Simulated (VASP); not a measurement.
# CaCd3 (P6_3/mmc) in VASP: single point with r2SCAN

Aim: the single point of CaCd3 with r2SCAN.

Program: VASP 6.6.1. These are calculated values, not measurements. Logs are shortened: lines on timing, memory, paths and dates and some standing lists are left out, and cuts for length are marked.

## Step 1: The cell of the first run

Symmetry: P6_3/mmc, No. 194, hexagonal system. Conventional cell: a = 6.703 Å, b = 6.703 Å, c = 4.999 Å, α = 90.00°, β = 90.00°, γ = 120.00°. Ca (site symmetry -6m2) has 12 Cd at 3.23 to 3.35 Å within 4.2 Å. Within 4.1 Å of Cd (site symmetry mm2) lie 8 Cd at 3.10 to 3.54 Å and 4 Ca at 3.23 to 3.35 Å.

## Step 2: Single point, r2SCAN

The input, POSCAR:

```
CaCd3
1.0
    6.7032310000      0.0000000000      0.0000000000
   -3.3516150000      5.8051680000      0.0000000000
    0.0000000000      0.0000000000      4.9988650000
Ca Cd
2 6
Direct
    0.6666670000      0.3333330000      0.2500000000
    0.3333330000      0.6666670000      0.7500000000
    0.3148030000      0.1574020000      0.7500000000
    0.8425980000      0.1574020000      0.7500000000
    0.8425980000      0.6851970000      0.7500000000
    0.6851970000      0.8425980000      0.2500000000
    0.1574020000      0.8425980000      0.2500000000
    0.1574020000      0.3148030000      0.2500000000
```

The input, INCAR.step1:

```
SYSTEM = CaCd3
PREC = Accurate
ENCUT = 520
ISMEAR = 1
SIGMA = 0.05
LREAL = .FALSE.
LASPH = .TRUE.
NELM = 100
NBANDS = 56
GGA = PE
ALGO = Normal
EDIFF = 1E-4
LWAVE = .TRUE.
LCHARG = .FALSE.
```

The input, INCAR.step2:

```
SYSTEM = CaCd3
PREC = Accurate
ENCUT = 520
EDIFF = 1E-6
ISMEAR = 1
SIGMA = 0.05
LREAL = .FALSE.
LASPH = .TRUE.
NELM = 100
ALGO = Normal
ISIF = 2
LWAVE = .FALSE.
LCHARG = .FALSE.
METAGGA = R2SCAN
LMIXTAU = .TRUE.
NBANDS = 56
ISTART = 1
```

The input, KPOINTS:

```
Automatic mesh
0
G
  4 4 5
  0 0 0
```

Potentials or basis: VASP PAW PBE potentials, release 64 (Ca_sv, Cd).

Started as:

```console
$ cat potpaw_PBE.64/Ca_sv/POTCAR potpaw_PBE.64/Cd/POTCAR > POTCAR
$ cp INCAR.step1 INCAR
$ mpirun -np 1 vasp_std > vasp.out
$ cp INCAR.step2 INCAR
$ mpirun -np 1 vasp_std > vasp.out
```

OUTCAR:

```text
SYSTEM = CaCd3
   PREC = Accurate
   ENCUT = 520
   EDIFF = 1E-6
   ISMEAR = 1
   LREAL = .FALSE.
   LASPH = .TRUE.
   NELM = 100
   ISIF = 2
   METAGGA = R2SCAN
   ISTART = 1

 ion  position               nearest neighbor table
   1  0.667  0.333  0.250-   4 3.23   4 3.23   5 3.23   5 3.23   3 3.23   3 3.23   6 3.35   6 3.35
                             7 3.35   7 3.35   8 3.35   8 3.35
   2  0.333  0.667  0.750-   7 3.23   7 3.23   8 3.23   8 3.23   6 3.23   6 3.23   3 3.35   3 3.35
                             4 3.35   4 3.35   5 3.35   5 3.35
   3  0.315  0.157  0.750-   8 3.10   8 3.10   7 3.10   7 3.10   5 3.17   4 3.17   1 3.23   1 3.23
                             2 3.35   2 3.35   5 3.54   4 3.54
   4  0.843  0.157  0.750-   6 3.10   6 3.10   8 3.10   8 3.10   5 3.17   3 3.17   1 3.23   1 3.23
                             2 3.35   2 3.35   5 3.54   3 3.54
   5  0.843  0.685  0.750-   6 3.10   6 3.10   7 3.10   7 3.10   4 3.17   3 3.17   1 3.23   1 3.23
                             2 3.35   2 3.35   4 3.54   3 3.54
   6  0.685  0.843  0.250-   5 3.10   5 3.10   4 3.10   4 3.10   8 3.17   7 3.17   2 3.23   2 3.23
                             1 3.35   1 3.35   8 3.54   7 3.54
   7  0.157  0.843  0.250-   3 3.10   3 3.10   5 3.10   5 3.10   8 3.17   6 3.17   2 3.23   2 3.23
                             1 3.35   1 3.35   8 3.54   6 3.54
   8  0.157  0.315  0.250-   3 3.10   3 3.10   4 3.10   4 3.10   7 3.17   6 3.17   2 3.23   2 3.23
                             1 3.35   1 3.35   7 3.54   6 3.54

  LATTYP: Found a hexagonal cell.
 ALAT       =     6.7032310000
 C/A-ratio  =     0.7457396291

  Lattice vectors:

 A1 = (   6.7032310000,   0.0000000000,   0.0000000000)
 A2 = (  -3.3516150000,   5.8051680000,   0.0000000000)
 A3 = (   0.0000000000,   0.0000000000,   4.9988650000)

Analysis of symmetry for initial positions (statically):
=====================================================================
 Subroutine PRICEL returns:
 Original cell was already a primitive cell.

 Routine SETGRP: Setting up the symmetry group for a
 hexagonal supercell.

 Subroutine GETGRP returns: Found 24 space group operations
 (whereof 12 operations were pure point group operations)
 out of a pool of 24 trial point group operations.

The static configuration has the point symmetry D_3d.
 The point group associated with its full space group is D_6h.

Analysis of symmetry for dynamics (positions and initial velocities):
=====================================================================
 Subroutine PRICEL returns:
 Original cell was already a primitive cell.

 Routine SETGRP: Setting up the symmetry group for a
 hexagonal supercell.

 Subroutine GETGRP returns: Found 24 space group operations
 (whereof 12 operations were pure point group operations)
 out of a pool of 24 trial point group operations.

The dynamic configuration has the point symmetry D_3d.
 The point group associated with its full space group is D_6h.

 Subroutine INISYM returns: Found 24 space group operations
 (whereof 12 operations are pure point group operations),
 and found     1 'primitive' translations

----------------------------------------------------------------------------------------

                                     Primitive cell

  volume of cell :     194.5227

  direct lattice vectors                    reciprocal lattice vectors
     6.703231000  0.000000000  0.000000000     0.149181790  0.086130139  0.000000000
    -3.351615000  5.805168000  0.000000000     0.000000000  0.172260303  0.000000000
     0.000000000  0.000000000  4.998865000     0.000000000  0.000000000  0.200045410

  length of vectors
     6.703231000  6.703230461  4.998865000     0.172260289  0.172260303  0.200045410

  position of ions in fractional coordinates (direct lattice)
     0.666667000  0.333333000  0.250000000
     0.333333000  0.666667000  0.750000000
     0.314803000  0.157402000  0.750000000
     0.842598000  0.157402000  0.750000000
     0.842598000  0.685197000  0.750000000
     0.685197000  0.842598000  0.250000000
     0.157402000  0.842598000  0.250000000
     0.157402000  0.314803000  0.250000000

  ion indices of the primitive-cell ions
   primitive index   ion index
                 1           1
                 2           2
                 3           3
                 4           4
                 5           5
                 6           6
                 7           7
                 8           8

----------------------------------------------------------------------------------------

 KPOINTS: Automatic mesh

Automatic generation of k-mesh.
 Grid dimensions read from file:
 generate k-points for:    4    4    5

 Generating k-lattice:

  Cartesian coordinates                     Fractional coordinates (reciprocal lattice)
     0.037295448  0.021532535  0.000000000     0.250000000  0.000000000  0.000000000
     0.000000000  0.043065076  0.000000000     0.000000000  0.250000000  0.000000000
     0.000000000  0.000000000  0.040009082     0.000000000  0.000000000  0.200000000

  Length of vectors
     0.043065072  0.043065076  0.040009082

  Shift w.r.t. Gamma in fractional coordinates (k-lattice)
     0.000000000  0.000000000  0.000000000

 Subroutine IBZKPT returns following result:
 ===========================================

 Found     12 irreducible k-points:

 Following reciprocal coordinates:
            Coordinates               Weight
  0.000000  0.000000  0.000000      1.000000
  0.250000 -0.000000  0.000000      6.000000
  0.500000 -0.000000  0.000000      3.000000
  0.250000  0.250000  0.000000      6.000000
  0.000000  0.000000  0.200000      2.000000
  0.250000 -0.000000  0.200000     12.000000
  0.500000 -0.000000  0.200000      6.000000
  0.250000  0.250000  0.200000     12.000000
  0.000000  0.000000  0.400000      2.000000
  0.250000 -0.000000  0.400000     12.000000
  0.500000 -0.000000  0.400000      6.000000
  0.250000  0.250000  0.400000     12.000000
   k-points           NKPTS =     12   k-points in BZ     NKDIM =     12   number of bands    NBANDS=     56
   number of dos      NEDOS =    301   number of ions     NIONS =      8
   total plane-waves  NPLWV = 100000
   dimension x,y,z NGX =    50 NGY =   50 NGZ =   40
   dimension x,y,z NGXF=   100 NGYF=  100 NGZF=   80
   ions per type =               2   6
   NGX,Y,Z   is equivalent  to a cutoff of  12.40, 12.40, 13.30 a.u.
   NGXF,Y,Z  is equivalent  to a cutoff of  24.80, 24.80, 26.61 a.u.
 SYSTEM =  CaCd3
   PREC   = accura    normal or accurate (medium, high low for compatibility)
   ISTART =      1    job   : 0-new  1-cont  2-samecut
   ICHARG =      0    charge: 1-file 2-atom 10-const
   ISPIN  =      1    spin polarized calculation?
   LNONCOLLINEAR =      F non collinear calculations
   LSORBIT =      F    spin-orbit coupling
   LASPH  =      T    aspherical Exc in radial PAW
   ENCUT  =  520.0 eV  38.22 Ry    6.18 a.u.  12.46 12.46  9.29*2*pi/ulx,y,z
   NELM   =    100;   NELMIN=  2; NELMDL=  0     # of ELM steps
   EDIFF  = 0.1E-05   stopping-criterion for ELM
   LREAL  =      F    real-space projection
   EDIFFG = 0.1E-04   stopping-criterion for IOM
   NSW    =      0    number of steps for IOM
   IBRION =     -1    ionic relax: 0-MD 1-quasi-New 2-CG
   NFREE  =      0    steps in history (QN), initial steepest desc. (CG)
   ISIF   =      2    stress and relaxation
   ISYM   =      2    0-nonsym 1-usesym 2-fastsym
   POTIM  = 0.5000    time-step for ionic-motion
   TEBEG  =    0.0;   TEEND  =   0.0 temperature during run
   PSTRESS=    0.0 pullay stress
   NELECT =      92.0000    total number of electrons
   NUPDOWN=      -1.0000    fix difference up-down
   EMIN   =  10.00;   EMAX   =-10.00  energy-range for DOS
   EFERMI =   0.00;   METHOD = LEGACY
   ISMEAR =     1;   SIGMA  =   0.05  broadening in eV -4-tet -1-fermi 0-gaus
   EFERMI_NEDOS =   21; number of points for ismear=-14 and -15
   IALGO  =     38    algorithm
   IMIX   =      4    mixing-type and parameters
     AMIX     =   0.40;   BMIX     =  1.00
     AMIX_MAG =   1.60;   BMIX_MAG =  1.00
  volume/ion in A,a.u.               =      24.32       164.09
  Fermi-wavevector in a.u.,A,eV,Ry     =   1.275501  2.410347 22.135340  1.626902
  Thomas-Fermi vector in A             =   2.408209
   LORBIT       =      0    0 simple, 1 ext, 2 COOP (PROOUT), +10 PAW based schemes
   METAGGA = R2SCAN    functional components
   LHFCALC =     F    Hartree Fock is set to
   AEXX    =    0.0000 exact exchange contribution
   IVDW    =     0    specifies the selected vdW correction
   LEPSILON=     F    determine dielectric tensor
   LRPA    =     F    only Hartree local field effects (RPA)
 non-spin polarized calculation
 Methfessel and Paxton  Order N= 1 SIGMA  =   0.05
  energy-cutoff  :      520.00
  volume of cell :      194.52
 maximum number of plane-waves:      5299
 NGX is ok and might be reduce to    50
   NGX = 25   NGY = 25   NGZ = 19

 number of electron      92.0000000 magnetization

 Free energy of the ion-electron system (eV)
  ---------------------------------------------------
  ext. energy  EPLUGINS =         0.00000000
  ---------------------------------------------------
  free energy    TOTEN  =      -137.00366038 eV

  energy without entropy =     -137.00191488  energy(sigma->0) =     -137.00307855

 E-fermi :   2.7620     XC(G=0): -10.9482

 val. band max:        2.6150558044   @ k =   0.5000  -0.0000   0.0000
 cond. band min:       2.7718298398   @ k =   0.2500  -0.0000   0.2000
 fundamental gap:      0.1567740354
 Fermi energy:         2.7620006810

 k-point     1 :       0.0000    0.0000    0.0000
  band No.  band energies     occupation
      1     -40.3760      2.00000
      2     -40.3744      2.00000
      3     -20.5446      2.00000
      4     -20.5357      2.00000
      5     -20.5357      2.00000
      6     -20.5331      2.00000
[... 697 lines left out ...]
     55       6.8979      0.00000
     56       7.0797      0.00000

------------------------ aborting loop because EDIFF is reached ----------------------------------------

  FORCE on cell =-STRESS in cart. coord.  units (eV):
  Direction    XX          YY          ZZ          XY          YZ          ZX
  --------------------------------------------------------------------------------------
  -------------------------------------------------------------------------------------
  Total       -0.0762253     -0.0762253      0.2575370     -0.0000000      0.0000000     -0.0000000
  in kB       -0.6278257     -0.6278257      2.1211913     -0.0000001      0.0000000     -0.0000000
  external PRESSURE =       0.2885133 kB  Pullay stress =       0.0000000 kB

 VOLUME and BASIS-vectors are now :
 -----------------------------------------------------------------------------
  energy-cutoff  :      520.00
  volume of cell :      194.52
      direct lattice vectors                 reciprocal lattice vectors
     6.703231000  0.000000000  0.000000000     0.149181790  0.086130139  0.000000000
    -3.351615000  5.805168000  0.000000000     0.000000000  0.172260303  0.000000000
     0.000000000  0.000000000  4.998865000     0.000000000  0.000000000  0.200045410

 POSITION                                       TOTAL-FORCE (eV/Angst)
 -----------------------------------------------------------------------------------
      3.35162      1.93505      1.24972        -0.000000     -0.000000      0.000000
     -0.00000      3.87011      3.74915        -0.000000     -0.000000      0.000000
      1.58265      0.91375      3.74915        -0.009659     -0.005577      0.000000
      5.12058      0.91375      3.74915         0.009659     -0.005577      0.000000
      3.35161      3.97768      3.74915         0.000000      0.011153      0.000000
      1.76897      4.89142      1.24972         0.009659      0.005577      0.000000
     -1.76896      4.89142      1.24972        -0.009659      0.005577      0.000000
      0.00000      1.82748      1.24972        -0.000000     -0.011153      0.000000
 -----------------------------------------------------------------------------------
    total drift:                                0.000863     -0.000498      0.001471

  FREE ENERGIE OF THE ION-ELECTRON SYSTEM (eV)
  ---------------------------------------------------
  free  energy   TOTEN  =      -137.0036603798 eV

  energy  without entropy=     -137.0019148815  energy(sigma->0) =     -137.00307855
```

Run time: 5.3 min. Hardware: 1 thread of Intel Xeon Platinum 8488C (Sapphire Rapids), shared host; peak memory 0.39 GiB.

Results:

```yaml
Free_energy: -137.0037 eV
Pressure: 0.0 GPa
Largest_force: 0.011 eV/Å
Band_gap_on_the_k_mesh: zero (bands 46 and 47 overlap by 1.29 eV)
```

Forces in eV/Å, atoms in the order of the input:
```
Ca   0.000  0.000  0.000
Ca   0.000  0.000  0.000
Cd  -0.010 -0.006  0.000
Cd   0.010 -0.006  0.000
Cd   0.000  0.011  0.000
Cd   0.010  0.006  0.000
Cd  -0.010  0.006  0.000
Cd   0.000 -0.011  0.000
```

Stress tensor (GPa, compression positive):
```
-0.06  0.00  0.00
 0.00 -0.06  0.00
 0.00  0.00  0.21
```

Caveat: the PAW data sets were made with another functional, which shifts forces and pressure a little.

The gap in the log of VASP goes by the Fermi energy; the results here count the filled bands.